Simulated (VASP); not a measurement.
# BiAu (P1) in VASP: single point with PBEsol

Aim: the single point of BiAu with PBEsol.

Program: VASP 6.6.1. These are calculated values, not measurements. Logs are shortened: lines on timing, memory, paths and dates and some standing lists are left out, and cuts for length are marked.

### Step 1. The cell of the first run

The typed cell holds 2 atoms: a = 3.068 Å, b = 3.068 Å, c = 5.593 Å, α = 91.16°, β = 91.16°, γ = 89.90°.

The cell comes from a database or a generator and needn't be the stable form of this composition.

### Step 2. Single point, PBEsol (all atoms moved at random, sigma 0.1 Å a component)

INCAR reads:

```
  ALGO = Fast
  EDIFF = 1E-6
  ENCUT = 520
  GGA = PS
  ISIF = 2
  ISMEAR = 0
  LASPH = T
  LCHARG = F
  LREAL = F
  LWAVE = F
  NBANDS = 20
  NELM = 100
  PREC = Accurate
  SIGMA = 0.15
```

KPOINTS reads:

```
k-points
0
Gamma
  12 12 6
```

POSCAR reads:

```
BiAu
1.0
    2.1712818375     -2.1673933589      0.0003030553
    2.1712818375      2.1673933589      0.0003030553
   -0.1610321454      0.0000000000      5.5906418508
Bi Au
1 1
Direct
    0.0171350509     -0.0468183995      0.5074463814
   -0.0171350509      0.0468183995     -0.0074463814
```

Potentials or basis: VASP PAW PBE potentials, release 64 (Bi_d, Au).

The run is started by

```bash
> cat potpaw_PBE.64/Bi_d/POTCAR potpaw_PBE.64/Au/POTCAR > POTCAR
> mpirun -np 1 vasp_std > vasp.out
```

OUTCAR:

```text
EDIFF = 1E-6
   ENCUT = 520
   GGA = PS
   ISIF = 2
   ISMEAR = 0
   LASPH = T
   LREAL = F
   NELM = 100
   PREC = Accurate

 ion  position               nearest neighbor table
   1  0.017  0.953  0.507-   2 2.73   2 2.90
   2  0.983  0.047  0.993-   1 2.73   1 2.90

  LATTYP: Found a base centered monoclinic cell.
 ALAT       =     4.3425637173
 B/A-ratio  =     0.9982091225
 C/A-ratio  =     1.2879397768
 COS(beta)  =    -0.0286524162

  Lattice vectors:

 A1 = (   2.1712818375,  -2.1673933589,   0.0003030553)
 A2 = (   2.1712818375,   2.1673933589,   0.0003030553)
 A3 = (  -0.1610321454,   0.0000000000,   5.5906418508)

Analysis of symmetry for initial positions (statically):
=====================================================================
 Subroutine PRICEL returns:
 Original cell was already a primitive cell.

 Routine SETGRP: Setting up the symmetry group for a
 base centered monoclinic supercell.

 Subroutine GETGRP returns: Found  1 space group operations
 (whereof  1 operations were pure point group operations)
 out of a pool of  4 trial point group operations.

The static configuration has the point symmetry C_1 .

Analysis of symmetry for dynamics (positions and initial velocities):
=====================================================================
 Subroutine PRICEL returns:
 Original cell was already a primitive cell.

 Routine SETGRP: Setting up the symmetry group for a
 base centered monoclinic supercell.

 Subroutine GETGRP returns: Found  1 space group operations
 (whereof  1 operations were pure point group operations)
 out of a pool of  4 trial point group operations.

The dynamic configuration has the point symmetry C_1 .

 Subroutine INISYM returns: Found  1 space group operations
 (whereof  1 operations are pure point group operations),
 and found     1 'primitive' translations

----------------------------------------------------------------------------------------

                                     Primitive cell

  volume of cell :      52.6196

  direct lattice vectors                    reciprocal lattice vectors
     2.171281838 -2.167393359  0.000303055     0.230277793 -0.230691858  0.006632893
     2.171281838  2.167393359  0.000303055     0.230277793  0.230691858  0.006632893
    -0.161032145  0.000000000  5.590641851    -0.000024966  0.000000000  0.178869619

  length of vectors
     3.067907900  3.067907900  5.592960545     0.326022377  0.326022377  0.178869621

  position of ions in fractional coordinates (direct lattice)
     0.017135051  0.953181601  0.507446381
     0.982864949  0.046818399  0.992553619

  ion indices of the primitive-cell ions
   primitive index   ion index
                 1           1
                 2           2

----------------------------------------------------------------------------------------

 KPOINTS: k-points

Automatic generation of k-mesh.
 Grid dimensions read from file:
 generate k-points for:   12   12    6

 Generating k-lattice:

  Cartesian coordinates                     Fractional coordinates (reciprocal lattice)
     0.019189816 -0.019224321  0.000552741     0.083333333 -0.000000000  0.000000000
     0.019189816  0.019224321  0.000552741    -0.000000000  0.083333333  0.000000000
    -0.000004161  0.000000000  0.029811603     0.000000000  0.000000000  0.166666667

  Length of vectors
     0.027168531  0.027168531  0.029811604

  Shift w.r.t. Gamma in fractional coordinates (k-lattice)
     0.000000000  0.000000000  0.000000000

 Subroutine IBZKPT returns following result:
 ===========================================

 Found    436 irreducible k-points:

 Following reciprocal coordinates:
            Coordinates               Weight
  0.000000  0.000000  0.000000      1.000000
  0.083333  0.000000 -0.000000      2.000000
 -0.000000 -0.083333  0.000000      2.000000
  0.166667  0.000000  0.000000      2.000000
 -0.000000 -0.166667 -0.000000      2.000000
  0.250000 -0.000000  0.000000      2.000000
[... 16 lines left out ...]
  0.500000  0.083333  0.000000      2.000000
 -0.083333  0.500000  0.000000      2.000000
 [... further k-points ...]
   k-points           NKPTS =    436   k-points in BZ     NKDIM =    436   number of bands    NBANDS=     20
   number of dos      NEDOS =    301   number of ions     NIONS =      2
   total plane-waves  NPLWV =  24192
   dimension x,y,z NGX =    24 NGY =   24 NGZ =   42
   dimension x,y,z NGXF=    48 NGYF=   48 NGZF=   84
   ions per type =               1   1
   NGX,Y,Z   is equivalent  to a cutoff of  13.01, 13.01, 12.48 a.u.
   NGXF,Y,Z  is equivalent  to a cutoff of  26.01, 26.01, 24.97 a.u.
 SYSTEM =  unknown system
   PREC   = accura    normal or accurate (medium, high low for compatibility)
   ISTART =      0    job   : 0-new  1-cont  2-samecut
   ICHARG =      2    charge: 1-file 2-atom 10-const
   ISPIN  =      1    spin polarized calculation?
   LNONCOLLINEAR =      F non collinear calculations
   LSORBIT =      F    spin-orbit coupling
   LASPH  =      T    aspherical Exc in radial PAW
   ENCUT  =  520.0 eV  38.22 Ry    6.18 a.u.   5.70  5.70 10.40*2*pi/ulx,y,z
   NELM   =    100;   NELMIN=  2; NELMDL= -5     # of ELM steps
   EDIFF  = 0.1E-05   stopping-criterion for ELM
   LREAL  =      F    real-space projection
   EDIFFG = 0.1E-04   stopping-criterion for IOM
   NSW    =      0    number of steps for IOM
   IBRION =     -1    ionic relax: 0-MD 1-quasi-New 2-CG
   NFREE  =      0    steps in history (QN), initial steepest desc. (CG)
   ISIF   =      2    stress and relaxation
   ISYM   =      2    0-nonsym 1-usesym 2-fastsym
   POTIM  = 0.5000    time-step for ionic-motion
   TEBEG  =    0.0;   TEEND  =   0.0 temperature during run
   PSTRESS=    0.0 pullay stress
   NELECT =      26.0000    total number of electrons
   NUPDOWN=      -1.0000    fix difference up-down
   EMIN   =  10.00;   EMAX   =-10.00  energy-range for DOS
   EFERMI =   0.00;   METHOD = LEGACY
   ISMEAR =     0;   SIGMA  =   0.15  broadening in eV -4-tet -1-fermi 0-gaus
   EFERMI_NEDOS =   21; number of points for ismear=-14 and -15
   IALGO  =     68    algorithm
   IMIX   =      4    mixing-type and parameters
     AMIX     =   0.40;   BMIX     =  1.00
     AMIX_MAG =   1.60;   BMIX_MAG =  1.00
  volume/ion in A,a.u.               =      26.31       177.55
  Fermi-wavevector in a.u.,A,eV,Ry     =   1.294246  2.445770 22.790748  1.675073
  Thomas-Fermi vector in A             =   2.425841
   LORBIT       =      0    0 simple, 1 ext, 2 COOP (PROOUT), +10 PAW based schemes
   GGA     = PS    functional components
   LHFCALC =     F    Hartree Fock is set to
   AEXX    =    0.0000 exact exchange contribution
   IVDW    =     0    specifies the selected vdW correction
   LEPSILON=     F    determine dielectric tensor
   LRPA    =     F    only Hartree local field effects (RPA)
 non-spin polarized calculation
 RMM-DIIS sequential band-by-band and
 Gauss-broadening in eV      SIGMA  =   0.15
  energy-cutoff  :      520.00
  volume of cell :       52.62
 maximum number of plane-waves:      1432
   NGX = 11   NGY = 11   NGZ = 21

 number of electron      25.9999998 magnetization

 Free energy of the ion-electron system (eV)
  ---------------------------------------------------
  ext. energy  EPLUGINS =         0.00000000
  ---------------------------------------------------
  free energy    TOTEN  =        -7.66257218 eV

  energy without entropy =       -7.65184125  energy(sigma->0) =       -7.65720671

 E-fermi :   6.7762     XC(G=0): -10.7478

 val. band max:        6.7743583120   @ k =   0.2500   0.1667   0.3333
 cond. band min:       6.7797641553   @ k =  -0.3333  -0.4167  -0.1667
 fundamental gap:      0.0054058433
 Fermi energy:         6.7762445949

 k-point     1 :       0.0000    0.0000    0.0000
  band No.  band energies     occupation
      1     -16.2871      2.00000
      2     -16.0523      2.00000
      3     -15.7748      2.00000
      4     -15.7726      2.00000
      5     -15.7299      2.00000
      6      -6.5422      2.00000
[... 12 lines left out ...]
     19      18.7971      0.00000
     20      19.3803      0.00000

 k-point     2 :       0.0833    0.0000   -0.0000
  band No.  band energies     occupation
      1     -16.2655      2.00000
      2     -16.0410      2.00000
      3     -15.7845      2.00000
      4     -15.7737      2.00000
      5     -15.7397      2.00000
      6      -6.4387      2.00000
[... 12 lines left out ...]
     19      18.2537      0.00000
     20      18.9413      0.00000

 k-point     3 :      -0.0000   -0.0833    0.0000
  band No.  band energies     occupation
      1     -16.2652      2.00000
      2     -16.0412      2.00000
      3     -15.7865      2.00000
      4     -15.7717      2.00000
      5     -15.7397      2.00000
      6      -6.4384      2.00000
[... 12 lines left out ...]
     19      18.3992      0.00000
     20      19.1082      0.00000

 k-point     4 :       0.1667    0.0000    0.0000
  band No.  band energies     occupation
      1     -16.2160      2.00000
      2     -16.0005      2.00000
      3     -15.8165      2.00000
      4     -15.7715      2.00000
      5     -15.7661      2.00000
      6      -6.1312      2.00000
[... 12 lines left out ...]
     19      17.9617      0.00000
     20      19.6345      0.00000

 k-point     5 :      -0.0000   -0.1667   -0.0000
  band No.  band energies     occupation
      1     -16.2149      2.00000
      2     -16.0014      2.00000
      3     -15.8186      2.00000
      4     -15.7692      2.00000
      5     -15.7664      2.00000
      6      -6.1298      2.00000
[... 12 lines left out ...]
     19      18.0347      0.00000
     20      19.4024      0.00000
[... 353 lines left out ...]
      6      -4.2826      2.00000
[... 12 lines left out ...]
     19      20.0718      0.00000
     20      20.7163      0.00000

 k-point    22 :      -0.0833   -0.4167    0.0000
  band No.  band energies     occupation
      1     -16.0984      2.00000
      2     -15.9348      2.00000
      3     -15.8784      2.00000
      4     -15.7705      2.00000
      5     -15.7468      2.00000
      6      -4.2699      2.00000
[... 12 lines left out ...]
     19      20.0421      0.00000
     20      20.9151      0.00000

 k-point    23 :       0.5000    0.0833    0.0000
  band No.  band energies     occupation
      1     -16.0969      2.00000
      2     -15.9437      2.00000
      3     -15.8882      2.00000
      4     -15.7715      2.00000
      5     -15.7159      2.00000
      6      -3.9962      2.00000
[... 12 lines left out ...]
     19      20.4493      0.00000
     20      21.0336      0.00000

 k-point    24 :      -0.0833    0.5000    0.0000
  band No.  band energies     occupation
      1     -16.0946      2.00000
      2     -15.9461      2.00000
      3     -15.8882      2.00000
      4     -15.7695      2.00000
      5     -15.7174      2.00000
      6      -3.9799      2.00000
[... 12 lines left out ...]
     19      20.4004      0.00000
     20      21.1296      0.00000

 [... further k-points ...]

------------------------ aborting loop because EDIFF is reached ----------------------------------------

  FORCE on cell =-STRESS in cart. coord.  units (eV):
  Direction    XX          YY          ZZ          XY          YZ          ZX
  --------------------------------------------------------------------------------------
  -------------------------------------------------------------------------------------
  Total        0.0562479      0.0604985     -0.0060444      0.0010583      0.1248310      0.0532459
  in kB        1.7126532      1.8420758     -0.1840405      0.0322236      3.8008930      1.6212473
  external PRESSURE =       1.1235628 kB  Pullay stress =       0.0000000 kB

 VOLUME and BASIS-vectors are now :
 -----------------------------------------------------------------------------
  energy-cutoff  :      520.00
  volume of cell :       52.62
      direct lattice vectors                 reciprocal lattice vectors
     2.171281838 -2.167393359  0.000303055     0.230277793 -0.230691858  0.006632893
     2.171281838  2.167393359  0.000303055     0.230277793  0.230691858  0.006632893
    -0.161032145  0.000000000  5.590641851    -0.000024966  0.000000000  0.178869619

 POSITION                                       TOTAL-FORCE (eV/Angst)
 -----------------------------------------------------------------------------------
      2.02512      2.02878      2.83725        -0.014122     -0.056176     -0.530030
      2.07590     -2.02878      5.54932         0.014122      0.056176      0.530030
 -----------------------------------------------------------------------------------
    total drift:                               -0.000227      0.000215      0.000617

  FREE ENERGIE OF THE ION-ELECTRON SYSTEM (eV)
  ---------------------------------------------------
  free  energy   TOTEN  =        -7.6625721756 eV

  energy  without entropy=       -7.6518412462  energy(sigma->0) =       -7.65720671
```

Wall time 3.6 min (1 thread of AMD EPYC 9R45 (Zen 5), shared host); peak memory 0.5 GiB.

What came out:

```
Free energy            : -7.6626 eV
Pressure               : 0.1 GPa
Largest force          : 0.533 eV/Å
Band gap on the k mesh : none (metal or under the smearing width)
```

Forces on the atoms (eV/Å):
```
Bi  -0.014 -0.056 -0.530
Au   0.014  0.056  0.530
```

Stress tensor (GPa, compression positive):
```
 0.17  0.00  0.16
 0.00  0.18  0.38
 0.16  0.38 -0.02
```

Caveat: the PAW data sets were made with another functional, which shifts forces and pressure a little; spin-orbit coupling is left out, which moves the levels of the heavy elements.
